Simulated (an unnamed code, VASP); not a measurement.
# Al37N36 (start site: Al_i (6-fold void)) in two plane-wave programs

Aim: how closely do two programs agree when they are given the same cell, functional and k mesh? The cell is taken from a series of runs on this material, whose earlier steps may have relaxed, scaled, displaced or heated it; both programs get it as it stands.

Main program and level: unnamed code; plane waves, with VASP 6.6.1 beside it; r2SCAN.

## Step 1: Set-up

The cell holds 73 atoms: 37 Al and 36 N. Its edges and angles: a = 9.320 Å, b = 9.320 Å, c = 9.956 Å, α = 90.0°, β = 90.0°, γ = 120.0°. It derives from AlN (AlN (P6_3mc)). Nearest the centre at fractional (0.768, 0.717, 0.095): Al37 at 0.88 Å, N71 at 1.80 Å, N67 at 1.80 Å, N72 at 1.92 Å, Al36 at 1.99 Å, Al32 at 1.99 Å, Al33 at 2.08 Å, N55 at 2.72 Å. The cell carries charge +2.

Coordinates:

```
Al N
1.0
     9.31957    0.00000    0.00000
    -4.65978    8.07098    0.00000
     0.00000    0.00000    9.95648
Al N
37 36
Direct
  0.22435 0.11201 0.25064
  0.11339 0.22297 0.49933
  0.22416 0.11223 0.75165
  0.11352 0.22288 0.99973
  0.22298 0.44482 0.25012
  0.11339 0.55716 0.49926
  0.22040 0.44352 0.74747
  0.11355 0.55736 0.99969
  0.22442 0.77886 0.25054
  0.11846 0.89255 0.50458
  0.22417 0.77859 0.75162
  0.11552 0.89111 0.99904
  0.55751 0.11200 0.25055
  0.44382 0.21794 0.50462
  0.55780 0.11218 0.75162
  0.44524 0.22088 0.99906
  0.54643 0.42357 0.26836
  0.44362 0.55518 0.50500
  0.55552 0.44121 0.74448
  0.44159 0.55419 0.97537
  0.54688 0.78946 0.26828
  0.44382 0.89254 0.50452
  0.55553 0.78096 0.74448
  0.44533 0.89113 0.99902
  0.89158 0.11338 0.25011
  0.77922 0.22299 0.49926
  0.89286 0.11596 0.74747
  0.77902 0.22279 0.99969
  0.89142 0.44486 0.24997
  0.78121 0.55516 0.50494
  0.89290 0.44345 0.74745
  0.78238 0.55403 0.97524
  0.91279 0.78992 0.26834
  0.78125 0.89277 0.50498
  0.89522 0.78086 0.74447
  0.78234 0.89484 0.97540
  0.66882 0.66750 0.13010
  0.22426 0.11212 0.44018
  0.11361 0.22277 0.19042
  0.22381 0.11254 0.94205
  0.11368 0.22269 0.68926
  0.22498 0.44610 0.43970
  0.11346 0.55680 0.19037
  0.21979 0.44345 0.93875
  0.11369 0.55719 0.68920
  0.22425 0.77926 0.44005
  0.11664 0.89140 0.19066
  0.22389 0.77853 0.94197
  0.11683 0.89152 0.69153
  0.55709 0.11218 0.44007
  0.44493 0.21974 0.19064
  0.55788 0.11256 0.94197
  0.44490 0.21959 0.69157
  0.55619 0.44328 0.45078
  0.45574 0.56093 0.19589
  0.55365 0.43791 0.93393
  0.44503 0.55561 0.69420
  0.55631 0.78013 0.45073
  0.44516 0.89125 0.19061
  0.55369 0.78289 0.93391
  0.44486 0.89148 0.69147
  0.89027 0.11140 0.43968
  0.77953 0.22281 0.19038
  0.89298 0.11661 0.93876
  0.77916 0.22262 0.68918
  0.89029 0.44611 0.43952
  0.77530 0.56094 0.19551
  0.89301 0.44337 0.93878
  0.78083 0.55550 0.69414
  0.89315 0.78017 0.45077
  0.77551 0.88060 0.19593
  0.89855 0.78271 0.93390
  0.78083 0.89136 0.69417
```

## Step 2: unnamed code: single point, r2SCAN

The unnamed code runs on its PAW soft_1 files.

With cell and atoms fixed, the geometry can't cause a difference; cores, projectors, grids and the points listed under the comparison can.

Contents of input.yaml:

```yaml
crystal:
  checkpoint: "../qp2_M1.relax.run"
  host: checkpoint
total_charge: 2
basis:
  ecutwfc: 500
  xc_grid: 2
hamiltonian:
  xc: r2scan
  pseudopotentials: { kind: paw, paw: { folder: soft_1 } }
kpoints:
  mp_grid: { grid: [2, 2, 2], shift: [0.5, 0.5, 0.5] }
magnetization:
  spin_polarized: true
  initial_magnetization: 1
  spin_locking: { lock_magnetization: hard }
scf:
  occupations: { method: fermi_dirac, width: 0.01 }
  max_iter: 80
output:
  forces: true
  eigenvalues: true
  charged_corrections:
    epsilon: [4.49, 4.49, 4.72]
    static_epsilon: [8.15, 8.15, 9.65]
    defect_position: [0.768304, 0.717485, 0.095]
  eigenstates: { localisation: true }
  populations: true
  efg: {}
checkpoint:
  read: "../qp2_M1.relax.run"
  write: "../qp2_M1.point.run"
  compress: false
  write_wavefunctions: false
  write_every: 100000
```

Command:

```bash
$ dft run input.yaml --threads 4 --pin off --max-ram 7536MiB --backend cpu --events-out ev --progress --plain --runs-dir out
```

Numbers of over 12 decimals in the logs are rounded to 6 here.

The program printed:

```text
Warning: This run holds its total moment fixed (magnetization.spin_locking.lock_magnetization: hard) and mixes its density by anderson or broyden (scf.mixing.algorithm, typed or taken by auto). Slabs with a fixed moment have converged under broyden above another state at the same moment, at the default mixing steps and at smaller ones, and under scf.lower_state_search: standard, light or off a state that such a mixer [...]
crystal.checkpoint: the structure is that of <dir>, a `relax` run, at its step 11: its result, under r2scan at a charge of 2 e; 73 atoms read, 0 with a starting moment; crystal.structure_sha256 for this input is
Engine: dft, aarch64-unknown-linux-gnu
Pseudopotentials: kind: paw
Pseudopotential: Al, paw, valence charge 3, recommended cutoff 500 eV (meta_gga), soft_1/Al.paw
Pseudopotential: N, paw, valence charge 5, recommended cutoff 500 eV (meta_gga), soft_1/N.paw
Functional definition: r2SCAN
  parameter k0 = 0.174
  parameter k1 = 0.065
  parameter a1 = 4.9479
  exchange = r2scan_x(k0 = k0, k1 = k1, a1 = a1)
  correlation = r2scan_c
Crystal: 73 atoms, lattice volume = 748.907 Å³
Basis set: ecut = 500 eV, 18913 PW (Γ), exchange–correlation on 144×144×150 points (8 copies of the dense FFT grid, shifted against one another)
Bands: 218, of which v1, the nominal top of the filled ones, is band 145 counted from 1 (144 counted from 0)
Symmetry: 1 space group operations
Space group: P1 (ITA 1), of the structure as read, at distance tolerance 9.1e-5 Å
Magnetic group: BNS 1.1 (UNI 1), of the structure as read, at distance tolerance 9.1e-5 Å
k-points: 4 of 8 (time reversal used)
Non-local potential: Al, projectors of the file, l = 0: 2, l = 1: 2, l = 2: 1
Non-local potential: N, projectors of the file, l = 0: 2, l = 1: 2, l = 2: 1
PAW form: soft (Blöchl's): semilocal exchange-correlation on the pseudo side does not see the compensation charge
PAW frozen core: Al, regenerated for the run's functional (the file was generated under x = pbe(κ = 0.804, μ = 0.219515), c = pbe(β = 0.066725))
PAW frozen core: N, regenerated for the run's functional (the file was generated under x = pbe(κ = 0.804, μ = 0.219515), c = pbe(β = 0.066725))
PAW one-centre angular grid: Al, 302 points (default); XC on 160 Gauss nodes
PAW one-centre angular grid: N, 302 points (default); XC on 160 Gauss nodes
Initial density: read from a saved state, or passed on in memory by an earlier SCF of this step, an earlier step, the calling program or the single point that the run made first
Stability of the state it starts from, as read at its close in the collinear treatment: not read, because the mixer in use, unlike msr1, does not test its closes by its own steps (another_mixer); its run was given moments
Starting moments: Σ|m| = 1 μB on 73 of 73 sites; this step starts from the density that it was given
Initial wavefunctions: pseudopotential atomic-orbital guess — the wavefunctions supplied were not used: k-point sampling differs
Functional: x = r2scan, c = r2scan; τ floored in thin density (d = 2e-4 eV/Å³)
iter 1 solved again at ethr=4.78e-6 eV; its pass at ethr=3.10e-3 eV (dr2=1.38e-2 eV) is discarded
SCF iter   1: F=—  HF=-33978.412306 eV  |F-HF|=—  |Δ(HF+E_count)|=         —  Δρ=7.84e-4 (↑7.61e-4 ↓7.84e-4)  dr2=1.16e-2  dr2_τ=2.22e-4  dr2_m=5.05e-5  M=1.000 μB ∫|m|=1.106 μB  β_m=1.20  ethr=4.78e-6  ⟨swp⟩=8.2  Hψ=12702  notcnv=0
preconditioner: auto → Resta (q_TF=auto, 2.328 Å⁻¹)  ε∞=3.7  [insulator: Δε(μ)=2.114 eV  Ē_g=14.155 eV  σ=0.010 eV  W_gap=1.00  n_scr=156 (ndim 8)  ℏωp=23.1 eV  f_vac=0.000  D(μ)=0.00/eV (n_scr^D=0)  ε∞_Penn≈3.7]
spin=Collinear: Resta preconditioning applied to the charge; magnetization (m = ρ↑ − ρ↓) channel mixes plain (no charge-response kernel on spin).
SCF iter   2: F=—  HF=-33978.411737 eV  |F-HF|=—  |Δ(HF+E_count)|=   5.69e-4  Δρ=5.09e-4 (↑5.05e-4 ↓5.09e-4)  dr2=4.17e-3  dr2_τ=3.48e-5  dr2_m=1.38e-6  M=1.000 μB ∫|m|=1.105 μB  β_m=1.20  ethr=4.02e-6  ⟨swp⟩=1.9  Hψ=2358  notcnv=0  κ⁻¹=1.0e0(r=1)
SCF iter   3: F=—  HF=-33978.412011 eV  |F-HF|=—  |Δ(HF+E_count)|=   2.74e-4  Δρ=2.53e-4 (↑2.53e-4 ↓2.53e-4)  dr2=8.47e-4  dr2_τ=6.91e-6  dr2_m=4.57e-7  M=1.000 μB ∫|m|=1.105 μB  β_m=1.20  ethr=1.44e-6  ⟨swp⟩=2.4  Hψ=2614  notcnv=0  κ⁻¹=6.7e-2(r=2)
[...]
k-point 1 ↑: bands = [... 141 lower, 6.7378, 6.7837, 6.8859, 10.3725, 12.6891, 12.8024, 13.0544, 13.1421, ... 69 higher]
  k-point 2 ↑: bands = [... 141 lower, 6.6500, 6.8709, 6.9061, 10.3062, 12.4911, 12.6537, 13.0242, 13.1274, ... 69 higher]
  k-point 3 ↓: bands = [... 141 lower, 6.6537, 6.8793, 6.9234, 11.9664, 12.5940, 12.8246, 12.9527, 13.1077, ... 69 higher]
--- Löwdin populations: 73 sites ---
  site symbol       q [e]    m [muB]
     0     Al      1.8457     0.0006
     1     Al      1.8458     0.0007
     2      N      6.0555     0.0005
     3      N      6.0515    -0.0000
     4     Al      1.8363    -0.0004
     5     Al      1.8369     0.0004
     6      N      6.0619     0.0021
     7      N      6.0581     0.0003
     8     Al      1.8482     0.0067
     9     Al      1.8458     0.0007
    10      N      6.0554     0.0040
    11      N      6.0516    -0.0000
    12     Al      1.8434     0.0005
    13     Al      1.8370     0.0004
    14      N      6.0640     0.0014
    15      N      6.0581     0.0004
    16     Al      1.8455     0.0006
    17     Al      1.8475     0.0011
    18      N      6.0556     0.0006
    19      N      6.0621    -0.0001
    20     Al      1.8363    -0.0004
    21     Al      1.8342     0.0058
    22      N      6.0618     0.0023
    23      N      6.0677     0.0068
[...]
65     Al      1.8381     0.0007
    66      N      6.0621     0.0013
    67      N      5.9920     0.0297
    68     Al      1.8402     0.0047
    69     Al      1.8667     0.0278
    70      N      6.0414     0.0790
    71      N      6.0590    -0.0007
    72     Al      2.2369     0.4318
  spilling = 0.008683 (of n_electrons = 289.000000)
```

It took 6.6 min on 4 threads of Arm Neoverse N1, shared host; peak memory 4.5 GiB.

In the SCF lines HF is the Harris–Foulkes energy and dr2 the Hartree energy of the density residual, in eV; the loop may stop once dr2 is under the threshold and the program's other checks hold. Hψ counts applications of the Hamiltonian.

## Step 3: VASP: single point, r2SCAN

The same cell, functional, mesh and smearing now go to VASP, with its own data sets.

Lines of VASP's logs that name or quote its potential files are left out.

Contents of INCAR:

```
SYSTEM = Al37N36
PREC = Accurate
ENCUT = 580
EDIFF = 1E-06
NELM = 200
ISMEAR = -1
SIGMA = 0.01
LREAL = Auto
ALGO = Normal
METAGGA = R2SCAN
LASPH = .TRUE.
NELECT = 289
NBANDS = 200
ISPIN = 2
MAGMOM = 0 0 -0 0 0 0 0 0 0 0 -0 0 0 0 -0 0 -0 -0 0 0 -0 0 0 0 0 0 0 0 0 -0 0 0 -0 -0 0 0 0.09 0 0 0 0 0 0 0 0 0 -0 0 0.01 0 -0 0 0.01 0 0.02 0.07 -0 0 -0 0.07 0.01 0 0 0 0 0 0.02 0 -0 0 0.02 0.07 -0
LORBIT = 11
LWAVE = .FALSE.
LCHARG = .FALSE.
ISIF = 2
ISYM = 0
NUPDOWN = 1
GGA_COMPAT = .FALSE.
LMIXTAU = .TRUE.
KPAR = 4
```

Contents of POSCAR:

```
Al37N36
1.0
    9.3195655359      0.0000000860      0.0000000000
   -4.6597828424      8.0709804634      0.0000000000
    0.0000000000      0.0000000000      9.9564777190
Al N
37 36
Direct
    0.2243543772      0.1120057018      0.2506355020
    0.1133920517      0.2229682605      0.4993302615
    0.2241604601      0.1122256998      0.7516500522
    0.1135151839      0.2228823341      0.9997285250
    0.2229782868      0.4448213816      0.2501187545
    0.1133895508      0.5571619699      0.4992627613
    0.2203976902      0.4435244357      0.7474681191
    0.1135528181      0.5573561630      0.9996856342
    0.2244199007      0.7788596303      0.2505436207
    0.1184611846      0.8925464628      0.5045826059
    0.2241659701      0.7785913765      0.7516204945
    0.1155207014      0.8911147429      0.9990446428
    0.5575131212      0.1120013793      0.2505548757
    0.4438169833      0.2179427274      0.5046195337
    0.5577959289      0.1121786998      0.7516214436
    0.4452400883      0.2208826199      0.9990569263
    0.5464343133      0.4235660462      0.2683639813
    0.4436164182      0.5551809037      0.5049966844
    0.5555172704      0.4412127076      0.7444819152
    0.4415865428      0.5541864779      0.9753744740
    0.5468839421      0.7894579151      0.2682765933
    0.4438165139      0.8925436812      0.5045173076
    0.5555332160      0.7809642623      0.7444823790
    0.4453344282      0.8911318961      0.9990207272
    0.8915843066      0.1133798756      0.2501109252
    0.7792180467      0.2229886213      0.4992594830
    0.8928588643      0.1159625822      0.7474677228
    0.7790228633      0.2227943387      0.9996935646
    0.8914180703      0.4448568764      0.2499683838
    0.7812083716      0.5551646326      0.5049411122
    0.8928977034      0.4434541597      0.7474510773
    0.7823810886      0.5540340865      0.9752427742
    0.9127857054      0.7899189366      0.2683383261
    0.7812497425      0.8927718406      0.5049815005
    0.8952230212      0.7808622235      0.7444723555
    0.7823374828      0.8948354217      0.9754004119
    0.6688154771      0.6674964557      0.1300962264
    0.2242584199      0.1121237648      0.4401834786
    0.1136133422      0.2227739689      0.1904206753
    0.2238099193      0.1125424495      0.9420495874
    0.1136810134      0.2226922262      0.6892644449
    0.2249762636      0.4460964775      0.4396950980
    0.1134555399      0.5567979575      0.1903695939
    0.2197874286      0.4434529555      0.9387520413
    0.1136931298      0.5571897558      0.6891961285
    0.2242504140      0.7792614809      0.4400528601
    0.1166375477      0.8913992376      0.1906637323
    0.2238912060      0.7785262428      0.9419739029
    0.1168309906      0.8915224901      0.6915307313
    0.5570945688      0.1121798711      0.4400737100
    0.4449326316      0.2197416770      0.1906436946
    0.5578809295      0.1125574186      0.9419673422
    0.4449013023      0.2195866987      0.6915660587
    0.5561874682      0.4432770331      0.4507833129
    0.4557369087      0.5609324064      0.1958932842
    0.5536521138      0.4379139984      0.9339271535
    0.4450344339      0.5556056275      0.6942019818
    0.5563091317      0.7801347392      0.4507344119
    0.4451592589      0.8912484091      0.1906052203
    0.5536948316      0.7828922856      0.9339069330
    0.4448597621      0.8914793356      0.6914730497
    0.8902677799      0.1114033386      0.4396778052
    0.7795270566      0.2228136730      0.1903812656
    0.8929834626      0.1166052138      0.9387603345
    0.7791631696      0.2226202589      0.6891805850
    0.8902945703      0.4461111177      0.4395242312
    0.7753003180      0.5609393220      0.1955145414
    0.8930073002      0.4433738716      0.9387811534
    0.7808281663      0.5554967240      0.6941414023
    0.8931491357      0.7801721990      0.4507704681
    0.7755087219      0.8806004803      0.1959321676
    0.8985473264      0.7827106097      0.9338968240
    0.7808328702      0.8913632068      0.6941661976
```

Contents of KPOINTS:

```
Points of the shifted mesh
8
Reciprocal
 0.2500000000  0.2500000000  0.2500000000 1
 0.2500000000  0.2500000000  0.7500000000 1
 0.2500000000  0.7500000000  0.2500000000 1
 0.2500000000  0.7500000000  0.7500000000 1
 0.7500000000  0.2500000000  0.2500000000 1
 0.7500000000  0.2500000000  0.7500000000 1
 0.7500000000  0.7500000000  0.2500000000 1
 0.7500000000  0.7500000000  0.7500000000 1
```

The projector-augmented-wave data sets are Al and N (PBE family, release 64).

Command:

```bash
$ mpirun -np 8 vasp_std
```

The program printed:

```text
[banner, memory and clock lines left out]
running    8 mpi-ranks, on    1 nodes
[...]
|                                                                             |
|           W    W    AA    RRRRR   N    N  II  N    N   GGGG   !!!           |
|           W    W   A  A   R    R  NN   N  II  NN   N  G    G  !!!           |
|           W    W  A    A  R    R  N N  N  II  N N  N  G       !!!           |
|           W WW W  AAAAAA  RRRRR   N  N N  II  N  N N  G  GGG   !            |
|           WW  WW  A    A  R   R   N   NN  II  N   NN  G    G                |
|           W    W  A    A  R    R  N    N  II  N    N   GGGG   !!!           |
|                                                                             |
|     For optimal performance we recommend to set                             |
|       NCORE = 2 up to number-of-cores-per-socket                            |
|     NCORE specifies how many cores store one orbital (NPAR=cpu/NCORE).      |
|     This setting can greatly improve the performance of VASP for DFT.       |
[...]
DAV:   5    -0.862732187152E+03   -0.43274E-01   -0.43228E-01  7872   0.152E+00BRMIX: very serious problems
 the old and the new charge density differ
 old charge density:   291.00000 new  289.00000
BRMIX: very serious problems
 the old and the new charge density differ
 old charge density:   291.00000 new  289.00000
BRMIX: very serious problems
 the old and the new charge density differ
 old charge density:   291.00000 new  289.00000
BRMIX: very serious problems
 the old and the new charge density differ
 old charge density:   291.00000 new  289.00000
    0.534E+01
DAV:   6    -0.735839976867E+03    0.12689E+03   -0.28690E+02  7448   0.324E+01    0.238E+01
DAV:   7    -0.709620088645E+03    0.26220E+02   -0.14524E+01  7344   0.103E+01    0.136E+01
DAV:   8    -0.735774402335E+03   -0.26154E+02   -0.96882E+00  6672   0.978E+00    0.796E+00
DAV:   9    -0.701787458338E+03    0.33987E+02   -0.98109E+00  6640   0.842E+00    0.211E+00
[...]
DAV:  23    -0.709449426320E+03   -0.11935E-05   -0.70343E-06  6376   0.757E-03    0.763E-03
DAV:  24    -0.709449424743E+03    0.15769E-05   -0.10883E-06  3840   0.320E-03    0.421E-03
DAV:  25    -0.709449425100E+03   -0.35769E-06   -0.18881E-07  3752   0.128E-03
   1 F= -.70944943E+03 E0= -.70944943E+03  d E =-.300787E-12  mag=     1.0000
```

OUTCAR, selected parts (step 3):

```text
  FREE ENERGIE OF THE ION-ELECTRON SYSTEM (eV)
  ---------------------------------------------------
  free  energy   TOTEN  =      -709.4494251005 eV

  energy  without entropy=     -709.4494251005  energy(sigma->0) =     -709.44942510

 magnetization (x)
# of ion       s       p       d       tot
------------------------------------------
    1        0.000   0.000   0.000   0.000
    2        0.000   0.000   0.000   0.000
    3       -0.000  -0.000   0.000  -0.000
    4       -0.000   0.000   0.000   0.000
    5        0.001   0.001   0.000   0.002
    6        0.000   0.000   0.000   0.000
    7        0.000   0.000   0.000   0.000
    8       -0.000   0.000   0.000   0.000
    9        0.000   0.000   0.000   0.000
   10        0.000   0.000   0.000   0.001
   11       -0.000  -0.000   0.000  -0.000
   12        0.001   0.002   0.000   0.002
   13        0.000   0.000   0.000   0.000
[...]
--------------------------------------------------
tot          0.158   0.367   0.000   0.525
```

The cell is charged against a uniform background.

The run ends at a pressure of -0.78 GPa, with forces up to 0.072 eV/Å.

## Step 4: Differences

Known differences besides the potentials themselves: VASP starts from the moments at which the unnamed code ended; VASP keeps PBE cores, the unnamed code makes them for the functional; the cutoff is 500 eV in the unnamed code and 580 eV in VASP (PREC = Accurate, projectors in real space); site moments are counted in spheres of each program's own size. Total energies have different zeros and are not compared.

The two programs side by side:

```tsv
quantity	unnamed code	VASP	difference
total moment, fixed by the input (μB)	1.00	1.00	0.00
moment on Al37 (μB)	0.09	0.20	-0.11
moment on N60 (μB)	0.07	0.06	0.00
moment on N56 (μB)	0.07	0.06	0.00
moment on N72 (μB)	0.07	0.06	0.00
```

Forces on 10 of the 73 atoms, those with the largest forces and the largest differences (eV/Å; atoms numbered as in POSCAR):

```tsv
atom	unnamed code x, y, z	VASP x, y, z
Al17	0.028, 0.002, -0.021	0.028, 0.025, -0.033
Al21	0.009, 0.000, 0.005	0.029, -0.011, -0.006
Al33	0.017, -0.030, -0.019	-0.001, -0.041, -0.030
N39	-0.063, 0.036, 0.027	-0.059, 0.034, 0.023
N44	0.055, -0.010, 0.033	0.043, -0.017, 0.033
N59	-0.050, 0.028, 0.026	-0.059, 0.033, 0.017
N60	0.050, -0.036, 0.020	0.053, -0.039, 0.022
N67	-0.063, 0.043, 0.024	-0.046, 0.033, 0.031
N68	0.039, -0.025, 0.019	0.051, -0.032, 0.020
N69	-0.046, 0.033, 0.028	-0.047, 0.033, 0.024
```

The forces differ by 5.7 meV/Å r.m.s., which is 21.5 % of the r.m.s. force of 0.027 eV/Å (both taken over all components). The cell carries a charge of +2 e against a uniform background, so its pressure also hangs on how the neutralising background is counted, and in a defect's cell a gap may be the spacing between its levels. The two runs ended with unlike total or site moments, perhaps in different magnetic states; the other differences may follow from that, so they don't measure the programs' precision.

## Step 5: Outcome

- difference in moment on Al37 (single point, r2SCAN): -0.11 μB

**Reading.** The difference in moment on Al37 is -0.11 μB (single point, r2SCAN). The runs of the single point, r2SCAN pair ended with unlike moments, so it says little about numerical agreement. What causes the difference of the single point, r2SCAN pair stays open here. How closely two codes agree says nothing of how well the functional describes the real material.

[Lines on the potential files, build, host, timing and source positions are cut from VASP's logs without a mark.]

[Logs are printed without paths, hosts, clocks, repeated set-up lines and the standing remarks that a program may print on its own settings, such as how far it seeks lower states.]

[Hosts, paths, dates, database ids (printed as entryN), source tags and the programs' standing remarks are cut or masked in the printed files.]

[VASP runs that did not converge can be left out without a line of their own.]
